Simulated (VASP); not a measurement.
# YAu (Pm-3m) in VASP: notebook, part 2 of 2

VASP 6.6.1. The steps go on from the part before.

## 4. Single point, PBEsol

This run uses another cell than the first one, of 22.54 Å³/atom.

INCAR reads:

```
PREC = Accurate ; ENCUT = 520
EDIFF = 1E-7 ; ISMEAR = -1
SIGMA = 0.1 ; LREAL = F
LASPH = T ; NELM = 80
ALGO = Normal ; ISIF = 2
LWAVE = F ; LCHARG = F
GGA = PS ; NBANDS = 18
```

KPOINTS reads:

```
Automatic mesh
0
Gamma
  8 8 8
```

POSCAR reads:

```
YAu
1.0
    3.5590000000      0.0000000000      0.0000000000
    0.0000000000      3.5590000000      0.0000000000
    0.0000000000      0.0000000000      3.5590000000
Y Au
1 1
Direct
    0.5000000000      0.5000000000      0.5000000000
    0.0000000000      0.0000000000      0.0000000000
```

Potentials or basis: VASP PAW PBE potentials, release 64 (Y_sv, Au).

Command:

```
$ cat potpaw_PBE.64/Y_sv/POTCAR potpaw_PBE.64/Au/POTCAR > POTCAR
$ mpirun -np 1 vasp_std > vasp.out
```

OUTCAR:

```text
PREC = Accurate
   ENCUT = 520
   EDIFF = 1E-7
   ISMEAR = -1
   LREAL = F
   LASPH = T
   NELM = 80
   ISIF = 2
   GGA = PS

 ion  position               nearest neighbor table
   1  0.500  0.500  0.500-   2 3.08   2 3.08   2 3.08   2 3.08   2 3.08   2 3.08   2 3.08   2 3.08

   2  0.000  0.000  0.000-   1 3.08   1 3.08   1 3.08   1 3.08   1 3.08   1 3.08   1 3.08   1 3.08

  LATTYP: Found a simple cubic cell.
 ALAT       =     3.5590000000

  Lattice vectors:

 A1 = (   3.5590000000,   0.0000000000,   0.0000000000)
 A2 = (   0.0000000000,   3.5590000000,   0.0000000000)
 A3 = (   0.0000000000,   0.0000000000,   3.5590000000)

Analysis of symmetry for initial positions (statically):
=====================================================================
 Subroutine PRICEL returns:
 Original cell was already a primitive cell.

 Routine SETGRP: Setting up the symmetry group for a
 simple cubic supercell.

 Subroutine GETGRP returns: Found 48 space group operations
 (whereof 48 operations were pure point group operations)
 out of a pool of 48 trial point group operations.

The static configuration has the point symmetry O_h .

Analysis of symmetry for dynamics (positions and initial velocities):
=====================================================================
 Subroutine PRICEL returns:
 Original cell was already a primitive cell.

 Routine SETGRP: Setting up the symmetry group for a
 simple cubic supercell.

 Subroutine GETGRP returns: Found 48 space group operations
 (whereof 48 operations were pure point group operations)
 out of a pool of 48 trial point group operations.

The dynamic configuration has the point symmetry O_h .

 Subroutine INISYM returns: Found 48 space group operations
 (whereof 48 operations are pure point group operations),
 and found     1 'primitive' translations

----------------------------------------------------------------------------------------

                                     Primitive cell

  volume of cell :      45.0800

  direct lattice vectors                    reciprocal lattice vectors
     3.559000000  0.000000000  0.000000000     0.280977803  0.000000000  0.000000000
     0.000000000  3.559000000  0.000000000     0.000000000  0.280977803  0.000000000
     0.000000000  0.000000000  3.559000000     0.000000000  0.000000000  0.280977803

  length of vectors
     3.559000000  3.559000000  3.559000000     0.280977803  0.280977803  0.280977803

  position of ions in fractional coordinates (direct lattice)
     0.500000000  0.500000000  0.500000000
     0.000000000  0.000000000  0.000000000

  ion indices of the primitive-cell ions
   primitive index   ion index
                 1           1
                 2           2

----------------------------------------------------------------------------------------

 KPOINTS: Automatic mesh

Automatic generation of k-mesh.
 Grid dimensions read from file:
 generate k-points for:    8    8    8

 Generating k-lattice:

  Cartesian coordinates                     Fractional coordinates (reciprocal lattice)
     0.035122225  0.000000000  0.000000000     0.125000000  0.000000000  0.000000000
     0.000000000  0.035122225  0.000000000     0.000000000  0.125000000  0.000000000
     0.000000000  0.000000000  0.035122225     0.000000000  0.000000000  0.125000000

  Length of vectors
     0.035122225  0.035122225  0.035122225

  Shift w.r.t. Gamma in fractional coordinates (k-lattice)
     0.000000000  0.000000000  0.000000000

 Subroutine IBZKPT returns following result:
 ===========================================

 Found     35 irreducible k-points:

 Following reciprocal coordinates:
            Coordinates               Weight
  0.000000  0.000000  0.000000      1.000000
  0.125000  0.000000  0.000000      6.000000
  0.250000  0.000000  0.000000      6.000000
  0.375000  0.000000  0.000000      6.000000
  0.500000  0.000000  0.000000      3.000000
  0.125000  0.125000  0.000000     12.000000
[... 16 lines left out ...]
  0.375000  0.375000  0.125000     24.000000
  0.500000  0.375000  0.125000     24.000000
 [... further k-points ...]
   k-points           NKPTS =     35   k-points in BZ     NKDIM =     35   number of bands    NBANDS=     18
   number of dos      NEDOS =    301   number of ions     NIONS =      2
   total plane-waves  NPLWV =  21952
   dimension x,y,z NGX =    28 NGY =   28 NGZ =   28
   dimension x,y,z NGXF=    56 NGYF=   56 NGZF=   56
   ions per type =               1   1
   NGX,Y,Z   is equivalent  to a cutoff of  13.08, 13.08, 13.08 a.u.
   NGXF,Y,Z  is equivalent  to a cutoff of  26.16, 26.16, 26.16 a.u.
 SYSTEM =  unknown system
   PREC   = accura    normal or accurate (medium, high low for compatibility)
   ISTART =      0    job   : 0-new  1-cont  2-samecut
   ICHARG =      2    charge: 1-file 2-atom 10-const
   ISPIN  =      1    spin polarized calculation?
   LNONCOLLINEAR =      F non collinear calculations
   LSORBIT =      F    spin-orbit coupling
   LASPH  =      T    aspherical Exc in radial PAW
   ENCUT  =  520.0 eV  38.22 Ry    6.18 a.u.   6.62  6.62  6.62*2*pi/ulx,y,z
   NELM   =     80;   NELMIN=  2; NELMDL= -5     # of ELM steps
   EDIFF  = 0.1E-06   stopping-criterion for ELM
   LREAL  =      F    real-space projection
   EDIFFG = 0.1E-05   stopping-criterion for IOM
   NSW    =      0    number of steps for IOM
   IBRION =     -1    ionic relax: 0-MD 1-quasi-New 2-CG
   NFREE  =      0    steps in history (QN), initial steepest desc. (CG)
   ISIF   =      2    stress and relaxation
   ISYM   =      2    0-nonsym 1-usesym 2-fastsym
   POTIM  = 0.5000    time-step for ionic-motion
   TEBEG  =    0.0;   TEEND  =   0.0 temperature during run
   PSTRESS=    0.0 pullay stress
   NELECT =      22.0000    total number of electrons
   NUPDOWN=      -1.0000    fix difference up-down
   EMIN   =  10.00;   EMAX   =-10.00  energy-range for DOS
   EFERMI =   0.00;   METHOD = LEGACY
   ISMEAR =    -1;   SIGMA  =   0.10  broadening in eV -4-tet -1-fermi 0-gaus
   EFERMI_NEDOS =   21; number of points for ismear=-14 and -15
   IALGO  =     38    algorithm
   IMIX   =      4    mixing-type and parameters
     AMIX     =   0.40;   BMIX     =  1.00
     AMIX_MAG =   1.60;   BMIX_MAG =  1.00
  volume/ion in A,a.u.               =      22.54       152.11
  Fermi-wavevector in a.u.,A,eV,Ry     =   1.288905  2.435678 22.603050  1.661277
  Thomas-Fermi vector in A             =   2.420831
   LORBIT       =      0    0 simple, 1 ext, 2 COOP (PROOUT), +10 PAW based schemes
   GGA     = PS    functional components
   LHFCALC =     F    Hartree Fock is set to
   AEXX    =    0.0000 exact exchange contribution
   IVDW    =     0    specifies the selected vdW correction
   LEPSILON=     F    determine dielectric tensor
   LRPA    =     F    only Hartree local field effects (RPA)
 non-spin polarized calculation
  energy-cutoff  :      520.00
  volume of cell :       45.08
 maximum number of plane-waves:      1235
 NGX is ok and might be reduce to    28
   NGX = 13   NGY = 13   NGZ = 13

 number of electron      22.0000001 magnetization

 Free energy of the ion-electron system (eV)
  ---------------------------------------------------
  ext. energy  EPLUGINS =         0.00000000
  ---------------------------------------------------
  free energy    TOTEN  =       -12.51095888 eV

  energy without entropy =      -12.46799428  energy(sigma->0) =      -12.48947658

 E-fermi :   6.2704     XC(G=0): -11.2178

 val. band max:        6.2371931439   @ k =   0.2500   0.2500   0.0000
 cond. band min:       6.3320757760   @ k =   0.3750   0.0000   0.0000
 fundamental gap:      0.0948826322
 Fermi energy:         6.2703965645

 k-point     1 :       0.0000    0.0000    0.0000
  band No.  band energies     occupation
      1     -36.6989      2.00000
      2     -16.5658      2.00000
      3     -16.5658      2.00000
      4     -16.5658      2.00000
      5      -1.4112      2.00000
      6       0.5177      2.00000
[... 10 lines left out ...]
     17      11.8992      0.00000
     18      11.8992      0.00000
[... 463 lines left out ...]
 k-point    24 :       0.5000    0.3750    0.1250
  band No.  band energies     occupation
      1     -36.6491      2.00000
      2     -16.8710      2.00000
      3     -16.8152      2.00000
      4     -16.5596      2.00000
      5       0.6090      2.00000
      6       0.6725      2.00000
[... 10 lines left out ...]
     17      12.4207      0.00000
     18      14.4993      0.00000

 [... further k-points ...]

------------------------ aborting loop because EDIFF is reached ----------------------------------------

  FORCE on cell =-STRESS in cart. coord.  units (eV):
  Direction    XX          YY          ZZ          XY          YZ          ZX
  --------------------------------------------------------------------------------------
  -------------------------------------------------------------------------------------
  Total       -0.3021470     -0.3021470     -0.3021470      0.0000000      0.0000000     -0.0000000
  in kB      -10.7385304    -10.7385304    -10.7385304      0.0000000      0.0000000     -0.0000000
  external PRESSURE =     -10.7385304 kB  Pullay stress =       0.0000000 kB

 VOLUME and BASIS-vectors are now :
 -----------------------------------------------------------------------------
  energy-cutoff  :      520.00
  volume of cell :       45.08
      direct lattice vectors                 reciprocal lattice vectors
     3.559000000  0.000000000  0.000000000     0.280977803  0.000000000  0.000000000
     0.000000000  3.559000000  0.000000000     0.000000000  0.280977803  0.000000000
     0.000000000  0.000000000  3.559000000     0.000000000  0.000000000  0.280977803

 POSITION                                       TOTAL-FORCE (eV/Angst)
 -----------------------------------------------------------------------------------
      1.77950      1.77950      1.77950         0.000000      0.000000      0.000000
      0.00000      0.00000      0.00000         0.000000      0.000000      0.000000
 -----------------------------------------------------------------------------------
    total drift:                                0.000000      0.000000      0.000000

  FREE ENERGIE OF THE ION-ELECTRON SYSTEM (eV)
  ---------------------------------------------------
  free  energy   TOTEN  =       -12.5109588837 eV

  energy  without entropy=      -12.4679942834  energy(sigma->0) =      -12.48947658
```

OSZICAR:

```text
N       E                     dE             d eps       ncg     rms          rms(c)
DAV:   1     0.991093891135E+02    0.99109E+02   -0.11313E+04  1324   0.117E+03
DAV:   2    -0.906922717811E+01   -0.10818E+03   -0.10476E+03  1566   0.260E+02
DAV:   3    -0.132683901684E+02   -0.41992E+01   -0.41595E+01  1766   0.394E+01
DAV:   4    -0.134225879415E+02   -0.15420E+00   -0.15380E+00  1588   0.574E+00
DAV:   5    -0.134246858202E+02   -0.20979E-02   -0.20974E-02  1540   0.650E-01    0.342E+01
DAV:   6    -0.126664895468E+02    0.75820E+00   -0.20870E+00  1320   0.106E+01    0.181E+01
DAV:   7    -0.125206184899E+02    0.14587E+00   -0.43448E-01  1418   0.403E+00    0.735E+00
DAV:   8    -0.125161244848E+02    0.44940E-02   -0.11769E-01  1588   0.242E+00    0.112E+00
DAV:   9    -0.125111301460E+02    0.49943E-02   -0.28427E-02  1332   0.117E+00    0.463E-01
DAV:  10    -0.125109452384E+02    0.18491E-03   -0.12209E-03  1372   0.228E-01    0.672E-02
DAV:  11    -0.125109581221E+02   -0.12884E-04   -0.65486E-05  1458   0.604E-02    0.714E-02
DAV:  12    -0.125109593220E+02   -0.11999E-05   -0.16497E-05  1362   0.296E-02    0.165E-02
DAV:  13    -0.125109589406E+02    0.38132E-06   -0.11003E-06  1378   0.769E-03    0.610E-03
DAV:  14    -0.125109588837E+02    0.56918E-07   -0.57913E-08   876   0.182E-03
   1 F= -.12510959E+02 E0= -.12489477E+02  d E =-.429646E-01
```

Run time: 50 s. Hardware: 1 thread of Intel Xeon 8259CL, shared host; peak memory 0.19 GiB.

Results:

```yaml
Free_energy: -12.5110 eV
Pressure: -1.1 GPa
Band_gap_on_the_k_mesh: zero (bands 11 and 12 overlap by 2.68 eV)
```

Caveat: the PAW data sets were made with another functional, which shifts forces and pressure a little; spin-orbit coupling is left out, which moves the levels of the heavy elements.

## 5. Single point, PBEsol

This run uses another cell than the first one, of 23.22 Å³/atom.

INCAR reads:

```
SYSTEM = YAu
PREC = Accurate
ENCUT = 520
EDIFF = 1E-6
ISMEAR = -1
SIGMA = 0.1
LREAL = .FALSE.
LASPH = .TRUE.
NELM = 60
ALGO = Normal
ISIF = 2
LWAVE = .FALSE.
LCHARG = .TRUE.
GGA = PS
LELF = .TRUE.
LVHAR = .TRUE.
NBANDS = 18
```

KPOINTS reads:

```
Automatic mesh
0
G
  8 8 8
  0 0 0
```

POSCAR reads:

```
YAu
1.0
    3.5942399156      0.0000000000      0.0000000000
    0.0000000000      3.5942399156      0.0000000000
    0.0000000000      0.0000000000      3.5942399156
Y Au
1 1
Direct
    0.5000000000      0.5000000000      0.5000000000
    0.0000000000      0.0000000000      0.0000000000
```

Command:

```
$ cat potpaw_PBE.64/Y_sv/POTCAR potpaw_PBE.64/Au/POTCAR > POTCAR
$ mpirun -np 1 vasp_std > vasp.out
```

Run time: 46 s. Hardware: 1 thread of Intel Xeon 8259CL, shared host; peak memory 0.19 GiB.

It converged, with:

```yaml
Free_energy: -12.4914 eV
Pressure: -3.6 GPa
Band_gap_on_the_k_mesh: zero (bands 11 and 12 overlap by 2.57 eV)
```

Levels at points of the mesh, in eV from the Fermi level:
```
           k point  band 8  band 9  band 10  band 11  band 12  band 13  band 14  band 15
(0.00, 0.00, 0.00)   -4.42   -4.42    -4.42     0.83     0.83     4.31     4.31     4.31
(0.50, 0.00, 0.00)   -4.58   -4.27    -3.36    -3.02    -0.03     1.32     1.32     3.81
(0.50, 0.50, 0.00)   -4.94   -3.75    -2.82     0.13     0.13     1.31     3.60     3.60
(0.50, 0.50, 0.50)   -3.72   -3.72    -1.74    -1.74    -1.74    -0.15     5.26     5.26
```

Caveat: the cell stands under tension; the PAW data sets were made with another functional, which shifts forces and pressure a little; spin-orbit coupling is left out, which moves the levels of the heavy elements.

## 6. Single point, PBEsol

This run uses another cell than the first one, of 23.89 Å³/atom.

INCAR reads:

```
ALGO = Normal ; EDIFF = 1E-6
ENCUT = 520 ; GGA = PS
ISIF = 2 ; ISMEAR = -1
LASPH = T ; LCHARG = T
LELF = T ; LREAL = F
LVHAR = T ; LWAVE = F
NBANDS = 18 ; NELM = 80
PREC = Accurate ; SIGMA = 0.1
```

KPOINTS reads:

```
k-points
0
Gamma
  8 8 8
```

POSCAR reads:

```
YAu
1.0
    3.6288020350      0.0000000000      0.0000000000
    0.0000000000      3.6288020350      0.0000000000
    0.0000000000      0.0000000000      3.6288020350
Y Au
1 1
Direct
    0.5000000000      0.5000000000      0.5000000000
    0.0000000000      0.0000000000      0.0000000000
```

Potentials or basis: VASP PAW PBE potentials, release 64 (Y_sv, Au).

Command:

```
$ cat potpaw_PBE.64/Y_sv/POTCAR potpaw_PBE.64/Au/POTCAR > POTCAR
$ mpirun -np 1 vasp_std > vasp.out
```

It took 45 s on 1 thread of Intel Xeon 8259CL, shared host; peak memory 0.19 GiB.

It converged, with:

```yaml
Free_energy: -12.4522 eV
Pressure: -5.7 GPa
Band_gap_on_the_k_mesh: zero (bands 11 and 12 overlap by 2.46 eV)
```

Levels at points of the mesh, in eV from the Fermi level:
```
           k point  band 9  band 10  band 11  band 12  band 13  band 14
(0.00, 0.00, 0.00)   -4.33    -4.33     0.81     0.81     4.18     4.18
(0.50, 0.00, 0.00)   -4.18    -3.29    -3.00     0.02     1.32     1.32
(0.50, 0.50, 0.00)   -3.69    -2.78     0.12     0.12     1.26     3.48
(0.50, 0.50, 0.50)   -3.66    -1.65    -1.65    -1.65    -0.20     5.10
```

Caveat: the cell stands under tension; the PAW data sets were made with another functional, which shifts forces and pressure a little; spin-orbit coupling is left out, which moves the levels of the heavy elements.

## 7. Overview

| cell | gap on the mesh (eV) | pressure (GPa) |
| --- | --- | --- |
| a = 3.486 Å, 2 atoms | none | 5.4 |
| a = 3.523 Å, 2 atoms | none | 1.9 |
| a = 3.559 Å, 2 atoms | none | -1.1 |
| a = 3.594 Å, 2 atoms | none | -3.6 |
| a = 3.629 Å, 2 atoms | none | -5.7 |

Alike in all rows: task single point; level PBEsol; potentials or basis VASP PAW PBE potentials, release 64 (Y_sv, Au); no spin polarisation; k mesh 8 × 8 × 8; cutoff (eV) 520; smearing fermi-dirac 0.1 eV.

Caveats: the PAW data sets were made with another functional, which shifts forces and pressure a little; spin-orbit coupling is left out, which moves the levels of the heavy elements; the cell stands under tension (at least some runs); the cell stands under pressure (at least some runs).

Total energies depend on the potentials used, so only differences within one code and one set of settings carry meaning.

The gap in the log of VASP goes by the Fermi energy; the results here count the filled bands.